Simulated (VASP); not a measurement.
# Mg (Magnesium): structure and properties in VASP, part 4 of 5

Aim: relax Mg (Magnesium) with PBE + D3(BJ), compute its properties on that cell and hold them against experiment. The start is a cell from a database of measured crystal structures.

VASP 6.6.1; PBE with D3(BJ); plane waves and PAW (Mg).

So far. Step 11 (Volume scan with PBE + D3(BJ) (run 5)): The run ends at a pressure of -0.78 GPa.

### 12. Volume scan with PBE + D3(BJ) (run 6)

Contents of INCAR:

```
SYSTEM = Mg
PREC = Accurate
ENCUT = 400
EDIFF = 1E-06
NELM = 100
ISMEAR = 1
SIGMA = 0.2
LREAL = .FALSE.
ALGO = Normal
GGA = PE
IVDW = 12
NBANDS = 8
LORBIT = 11
LWAVE = .FALSE.
LCHARG = .FALSE.
KPAR = 2
ISIF = 2
```

Contents of POSCAR:

```
Mg
1.0
    3.1482857914      0.0000000000      0.0000000000
   -1.5741428956      2.7264954738      0.0000000000
    0.0000000000      0.0000000000      5.2643841956
Mg
2
Direct
    0.3333333333      0.6666666667      0.2500000000
    0.6666666667      0.3333333333      0.7500000000
```

Contents of KPOINTS:

```
Automatic mesh
0
Gamma
10 10 5
0 0 0
```

The projector-augmented-wave data sets are Mg (PBE family, release 64).

Launch:

```console
> mpirun -np 2 vasp_std
```

Output:

```text
[... set-up lines as in an earlier step ...]
 entering main loop
       N       E                     dE             d eps       ncg     rms          rms(c)
DAV:   1    -0.998275423484E+00   -0.99828E+00   -0.11349E+03   672   0.289E+02
DAV:   2    -0.300988950321E+01   -0.20116E+01   -0.18842E+01   936   0.193E+01
DAV:   3    -0.302054231754E+01   -0.10653E-01   -0.10652E-01   880   0.182E+00
DAV:   4    -0.302058078615E+01   -0.38469E-04   -0.38468E-04  1040   0.928E-02
[...]
DAV:   8    -0.300723215608E+01   -0.11319E-04   -0.15578E-05  1040   0.245E-02    0.730E-03
DAV:   9    -0.300723102588E+01    0.11302E-05   -0.11506E-06   784   0.566E-03    0.608E-04
DAV:  10    -0.300723081727E+01    0.20861E-06   -0.43274E-09   472   0.445E-04
   1 F= -.35832981E+01 E0= -.35826471E+01  d E =-.195313E-02
```

Run time: 2.4 s. Hardware: 2 MPI ranks of Intel Xeon 6975P-C (Granite Rapids), shared host; peak memory 0.28 GiB; 3.7 s of CPU time.

OUTCAR, selected parts (step 12):

```text
 Edisp (eV)   -0.57607

  Total      -0.42599    -0.42599    -0.38991    -0.00000     0.00000     0.00000
  in kB     -15.10371   -15.10371   -13.82434    -0.00000     0.00000     0.00000
  external pressure =      -14.68 kB  Pullay stress =        0.00 kB

 POSITION                                       TOTAL-FORCE (eV/Angst)
 -----------------------------------------------------------------------------------
     -0.00000      1.81766      1.31610        -0.000000      0.000000      0.000000
      1.57414      0.90883      3.94829         0.000000     -0.000000      0.000000
 -----------------------------------------------------------------------------------
    total drift:                                0.000000     -0.000000      0.000000

  FREE ENERGIE OF THE ION-ELECTRON SYSTEM (eV)
  ---------------------------------------------------
  free  energy   TOTEN  =        -3.5832981476 eV

  energy  without entropy=       -3.5813450143  energy(sigma->0) =       -3.58264710

[... 1 part as in an earlier step ...]

[... 2 further parts left out ...]
[key lines of the parts left out:]
E-fermi :   2.7684
```

The pressure falls from -0.78 to -1.47 GPa.

The run ends at a pressure of -1.47 GPa.

### 13. Volume scan with PBE + D3(BJ) (run 7)

A prediction first. A parabola through the 6 pressures of evenly scaled cells so far, P = -0.01 -40.3 t +83 t² GPa with t = ln(V/V₁) and V₁ the volume at scale 1, gives -2.08 GPa at t = +0.0583.

INCAR is that of step 12.

Contents of POSCAR:

```
Mg
1.0
    3.1683391078      0.0000000000      0.0000000000
   -1.5841695538      2.7438621552      0.0000000000
    0.0000000000      0.0000000000      5.2979162092
Mg
2
Direct
    0.3333333333      0.6666666667      0.2500000000
    0.6666666667      0.3333333333      0.7500000000
```

KPOINTS is that of step 12.

Launch:

```console
> mpirun -np 2 vasp_std
```

Output:

```text
[... set-up lines as in an earlier step ...]
 entering main loop
       N       E                     dE             d eps       ncg     rms          rms(c)
DAV:   1    -0.122831767273E+01   -0.12283E+01   -0.11000E+03   672   0.284E+02
DAV:   2    -0.301280416577E+01   -0.17845E+01   -0.17509E+01   952   0.183E+01
DAV:   3    -0.302157104180E+01   -0.87669E-02   -0.87607E-02   936   0.172E+00
DAV:   4    -0.302159709443E+01   -0.26053E-04   -0.26052E-04   968   0.765E-02
[...]
DAV:   8    -0.300838203550E+01   -0.12485E-04   -0.16844E-05  1056   0.255E-02    0.744E-03
DAV:   9    -0.300838080069E+01    0.12348E-05   -0.11766E-06   776   0.569E-03    0.605E-04
DAV:  10    -0.300838057076E+01    0.22993E-06   -0.43663E-09   488   0.446E-04
   1 F= -.35736099E+01 E0= -.35728406E+01  d E =-.230797E-02
```

It took 2.2 s on 2 MPI ranks; peak memory 0.29 GiB.

Parts of OUTCAR (step 13):

```text
 Edisp (eV)   -0.56523

  Total      -0.61925    -0.61925    -0.56714    -0.00000     0.00000     0.00000
  in kB     -21.54159   -21.54159   -19.72898    -0.00000     0.00000     0.00000
  external pressure =      -20.94 kB  Pullay stress =        0.00 kB

 POSITION                                       TOTAL-FORCE (eV/Angst)
 -----------------------------------------------------------------------------------
     -0.00000      1.82924      1.32448        -0.000000      0.000000      0.000000
      1.58417      0.91462      3.97344         0.000000     -0.000000      0.000000
 -----------------------------------------------------------------------------------
    total drift:                               -0.000000      0.000000     -0.000000

  FREE ENERGIE OF THE ION-ELECTRON SYSTEM (eV)
  ---------------------------------------------------
  free  energy   TOTEN  =        -3.5736098869 eV

  energy  without entropy=       -3.5713019179  energy(sigma->0) =       -3.57284056

[... 1 part as in an earlier step ...]

[... 2 further parts left out ...]
[key lines of the parts left out:]
E-fermi :   2.6675
```

The pressure falls from -1.47 to -2.09 GPa. The parabola predicted -2.08 GPa, +0.01 GPa off.

### 14. Side by side

Times are for 2 MPI ranks of Intel Xeon 6975P-C (Granite Rapids), shared host. Results by setting:

```csv
no.,volume scale,energy above the lowest point (meV/atom),pressure (GPa),time,memory (GiB)
1,0.94,10.61,2.803,2 s,0.27
2,0.96,4.49,1.770,2.2 s,0.26
3,0.98,1.04,0.8351,2 s,0.26
4,1,0,-0.01004,2.2 s,0.27
5,1.02,1.15,-0.7753,2.2 s,0.26
6,1.04,4.27,-1.468,2.4 s,0.28
7,1.06,9.17,-2.094,2.2 s,0.29
```

### 15. Fit for PBE + D3(BJ)

This step: Birch-Murnaghan fit, PBE with D3(BJ); plane waves and PAW (VASP 6.6.1).

This step runs nothing: it gathers the runs above.

This step gave:

```yaml
pressure_derivative_of_the_bulk_modulus: 4.024
r_m_s_error_of_the_fit: 4.39e-7 eV/atom
minimum_inside_the_sampled_range: yes
bulk_modulus: 40.32 GPa
equilibrium_volume_of_the_fit: 21.71 Å³/atom
```

Energy above the fitted minimum against volume:

```csv
volume (Å³/atom),energy above the fitted minimum (eV/atom)
20.42,0.0106
20.86,0.00449
21.29,0.00104
21.73,1.5e-6
22.16,0.00115
22.59,0.00427
23.03,0.00917
```

The fitted volume lies -0.08 % from the relaxed one.

### 16. Zone-centre phonons (PBE + D3(BJ))

This step: PBE with D3(BJ); plane waves and PAW (Mg) (VASP 6.6.1).

Zone-centre modes test whether the atoms sit at a minimum within this cell. IBRION = 6 takes the force constants from differences of forces between displaced cells, so the forces must be tight.

Changes to INCAR since step 13:

```diff
@@ -3,3 +3,3 @@
 ENCUT = 400
-EDIFF = 1E-06
+EDIFF = 1E-08
 NELM = 100
@@ -16,2 +16,6 @@
 KPAR = 2
+IBRION = 6
+NFREE = 2
+POTIM = 0.015
 ISIF = 2
+NSW = 1
```

Contents of POSCAR:

```
Mg
1.0
    3.1073943345      0.0000000000      0.0000000000
   -1.5536971672      2.6910824333      0.0000000000
    0.0000000000      0.0000000000      5.1960078303
Mg
2
Direct
    0.3333333333      0.6666666667      0.2500000000
    0.6666666667      0.3333333333      0.7500000000
```

Contents of KPOINTS:

```
Automatic mesh
0
Gamma
14 14 8
0 0 0
```

Launch:

```console
> mpirun -np 2 vasp_std
```

Output:

```text
[... set-up lines as in an earlier step ...]
 entering main loop
       N       E                     dE             d eps       ncg     rms          rms(c)
DAV:   1    -0.886890440254E+00   -0.88689E+00   -0.11752E+03  1920   0.294E+02
DAV:   2    -0.300383831498E+01   -0.21169E+01   -0.20040E+01  2704   0.197E+01
DAV:   3    -0.301409262535E+01   -0.10254E-01   -0.10248E-01  2616   0.185E+00
DAV:   4    -0.301411618880E+01   -0.23563E-04   -0.23564E-04  2744   0.734E-02
DAV:   5    -0.301411623868E+01   -0.49882E-07   -0.49776E-07  2512   0.262E-03    0.950E-01
DAV:   6    -0.300763360535E+01    0.64826E-02   -0.49975E-04  2320   0.182E-01    0.608E-01
DAV:   7    -0.300022845141E+01    0.74052E-02   -0.18836E-03  2024   0.314E-01    0.328E-02
DAV:   8    -0.300023649244E+01   -0.80410E-05   -0.15459E-05  3072   0.243E-02    0.704E-03
DAV:   9    -0.300023549495E+01    0.99749E-06   -0.10639E-06  2152   0.547E-03    0.627E-04
DAV:  10    -0.300023532330E+01    0.17165E-06   -0.49292E-09  2904   0.453E-04    0.112E-04
DAV:  11    -0.300023531571E+01    0.75894E-08   -0.22540E-10  1360   0.116E-04
   1 F= -.35993733E+01 E0= -.35998785E+01  d E =0.151545E-02
 Found     2 degrees of freedom:
 Finite differences POTIM= 0.01500 DOF=   2
 bond charge predicted
       N       E                     dE             d eps       ncg     rms          rms(c)
DAV:   1    -0.300014374870E+01    0.91575E-04   -0.69659E-03  8144   0.493E-01    0.164E-02
DAV:   2    -0.300015153513E+01   -0.77864E-05   -0.27366E-05 12032   0.347E-02    0.105E-02
DAV:   3    -0.300015474234E+01   -0.32072E-05   -0.13644E-06  9416   0.950E-03    0.578E-04
DAV:   4    -0.300015473670E+01    0.56329E-08   -0.88147E-09 11416   0.479E-04
   2 F= -.35992933E+01 E0= -.35997986E+01  d E =0.151572E-02
[...]
3 F= -.35992933E+01 E0= -.35997986E+01  d E =0.151572E-02
[...]
4 F= -.35990342E+01 E0= -.35995341E+01  d E =0.149981E-02
 Finite differences progress:
  Degree of freedom:   2/  2
  Displacement:        1/  2
  Total:               3/  4
 bond charge predicted
       N       E                     dE             d eps       ncg     rms          rms(c)
DAV:   2    -0.299991165887E+01    0.12810E-03   -0.12604E-03  3520   0.158E-01    0.198E-02
DAV:   3    -0.299989655062E+01    0.15108E-04   -0.15641E-04  3008   0.393E-02    0.760E-03
DAV:   4    -0.299989879444E+01   -0.22438E-05   -0.68672E-06  3112   0.176E-02    0.811E-04
DAV:   5    -0.299989879333E+01    0.11094E-08   -0.48286E-08  3976   0.103E-03
   5 F= -.35990342E+01 E0= -.35995341E+01  d E =0.149980E-02
 Finite differences progress:
  Degree of freedom:   2/  2
  Displacement:        2/  2
  Total:               4/  4
```

Run time: 27 s. Hardware: 2 MPI ranks; peak memory 0.59 GiB; 52 s of CPU time.

Parts of OUTCAR (step 16):

```text
   k-points           NKPTS =    120   k-points in BZ     NKDIM =    120   number of bands    NBANDS=      8

   NELECT =       4.0000    total number of electrons

 Edisp (eV)   -0.59914

 E-fermi :   2.9091

 k-point     1 :       0.0000    0.0000    0.0000
  band No.  band energies     occupation
      1      -4.2448      2.00000
      2       0.9982      2.00000
      3       1.4132      2.00000
      4      14.5126      0.00000
      5      14.5126      0.00000
      6      14.8121      0.00000
      7      14.8121      0.00000
      8      14.8317      0.00000

 Edisp (eV)   -0.59914

  Total       0.11091     0.11091    -0.29730     0.00000     0.00000     0.00000
  in kB       4.08984     4.08984   -10.96262     0.00000     0.00000     0.00000
  external pressure =       -0.93 kB  Pullay stress =        0.00 kB

 POSITION                                       TOTAL-FORCE (eV/Angst)
 -----------------------------------------------------------------------------------
     -0.00000      1.79405      1.28400        -0.000000      0.000000      0.045224
      1.55370      0.89703      3.89701         0.000000     -0.000000     -0.045224
 -----------------------------------------------------------------------------------
    total drift:                               -0.000000      0.000000      0.000012

  FREE ENERGIE OF THE ION-ELECTRON SYSTEM (eV)
  ---------------------------------------------------
  free  energy   TOTEN  =        -3.5990341999 eV

  energy  without entropy=       -3.6005340012  energy(sigma->0) =       -3.59953413

 Eigenvectors and eigenvalues of the dynamical matrix
 ----------------------------------------------------

   1 f  =    7.786783 THz    48.925802 2PiTHz  259.739131 cm-1    32.203533 meV
             X         Y         Z           dx          dy          dz
     -0.000000  1.794055  1.299002     0.000000   -0.000000    0.707107
      1.553697  0.897027  3.897006    -0.000000    0.000000   -0.707107

   2 f  =    3.779447 THz    23.746968 2PiTHz  126.068793 cm-1    15.630531 meV
             X         Y         Z           dx          dy          dz
     -0.000000  1.794055  1.299002     0.280114    0.649258   -0.000000
      1.553697  0.897027  3.897006    -0.280114   -0.649258   -0.000000

   3 f  =    3.779447 THz    23.746968 2PiTHz  126.068793 cm-1    15.630531 meV
             X         Y         Z           dx          dy          dz
     -0.000000  1.794055  1.299002     0.649258   -0.280114    0.000000
      1.553697  0.897027  3.897006    -0.649258    0.280114    0.000000

   4 f  =    0.000000 THz     0.000001 2PiTHz    0.000004 cm-1     0.000000 meV
             X         Y         Z           dx          dy          dz
     -0.000000  1.794055  1.299002    -0.000035    0.018087    0.706875
      1.553697  0.897027  3.897006    -0.000035    0.018087    0.706875

   5 f  =    0.000000 THz     0.000000 2PiTHz    0.000001 cm-1     0.000000 meV
             X         Y         Z           dx          dy          dz
     -0.000000  1.794055  1.299002     0.058549   -0.704448    0.018028
      1.553697  0.897027  3.897006     0.058549   -0.704448    0.018028

   6 f/i=    0.000000 THz     0.000000 2PiTHz    0.000000 cm-1     0.000000 meV
             X         Y         Z           dx          dy          dz
     -0.000000  1.794055  1.299002     0.704679    0.058531   -0.001462
      1.553697  0.897027  3.897006     0.704679    0.058531   -0.001462

 ELASTIC MODULI CONTR FROM IONIC RELAXATION (kBar)
 Direction    XX          YY          ZZ          XY          YZ          ZX
 --------------------------------------------------------------------------------
 XX         -36.6063     36.6063      0.0000     -0.0000      0.0000      0.0000
 YY          36.6063    -36.6063     -0.0000     -0.0000     -0.0000     -0.0000
 ZZ           0.0000     -0.0000     -0.0000      0.0000      0.0000      0.0000
 XY          -0.0000     -0.0000      0.0000    -36.6063      0.0000      0.0000
 YZ           0.0000     -0.0000      0.0000      0.0000     -0.0000     -0.0000
 ZX           0.0000     -0.0000     -0.0000      0.0000     -0.0000     -0.0000
 --------------------------------------------------------------------------------

[... 7 parts as in an earlier step ...]

[... 9 further parts left out ...]
```

CONTCAR:

```
Mg
   1.00000000000000
     3.1073943344999999    0.0000000000000000    0.0000000000000000
    -1.5536971672000000    2.6910824333000001    0.0000000000000000
     0.0000000000000000    0.0000000000000000    5.1960078303000001
  Mg
     2
Direct
     0.3333333332999971    0.6666666667000029    0.2471131683227017
     0.6666666667000030    0.3333333332999970    0.7500000000000000
```

The last energy, forces, stress and levels in OUTCAR belong to the last displaced cell, not to the cell of POSCAR.

This step gave:

```
irreducible k-points      : 120
pressure of the cell      : -0.09622 GPa
largest force of the cell : 0 eV/Å
```

Modes at Γ:

```csv
mode,frequency (cm⁻¹),symmetry
1,0.0,acoustic
2,0.0,acoustic
3,0.0,acoustic
4,126.1,E2g
5,126.1,E2g
6,259.7,Bg
```

Displacements in mode 5 (126.1 cm⁻¹), the largest set to 1:
```
Mg1  0.43  1.00  0.00
Mg2 -0.43 -1.00  0.00
```

Displacements in mode 6 (259.7 cm⁻¹), the largest set to 1:
```
Mg1  0.00  0.00  1.00
Mg2  0.00  0.00 -1.00
```

The three acoustic modes come out at zero, and all others are real. By the characters of their eigenvectors the optical modes sort into (cm⁻¹) Raman active: E2g 126; silent: Bg 260. B labels carry no number here, since it depends on the setting of the axes. With a centre of inversion no mode is active in both.

(Part 4 of 5 ends here.)

[Lines on the potential files, build, host, timing and source positions are cut from VASP's logs without a mark.]

[Logs are printed without paths, hosts, clocks, repeated set-up lines and the standing remarks that a program may print on its own settings, such as how far it seeks lower states.]

[Hosts, paths, dates, database ids (printed as entryN), source tags and the programs' standing remarks are cut or masked in the printed files.]

[A measured line is paired with the nearest computed mode of its activity, which favours agreement.]

[In band tables of VASP the shares of atoms and orbitals are scaled to a sum of 1 inside the atoms' spheres.]
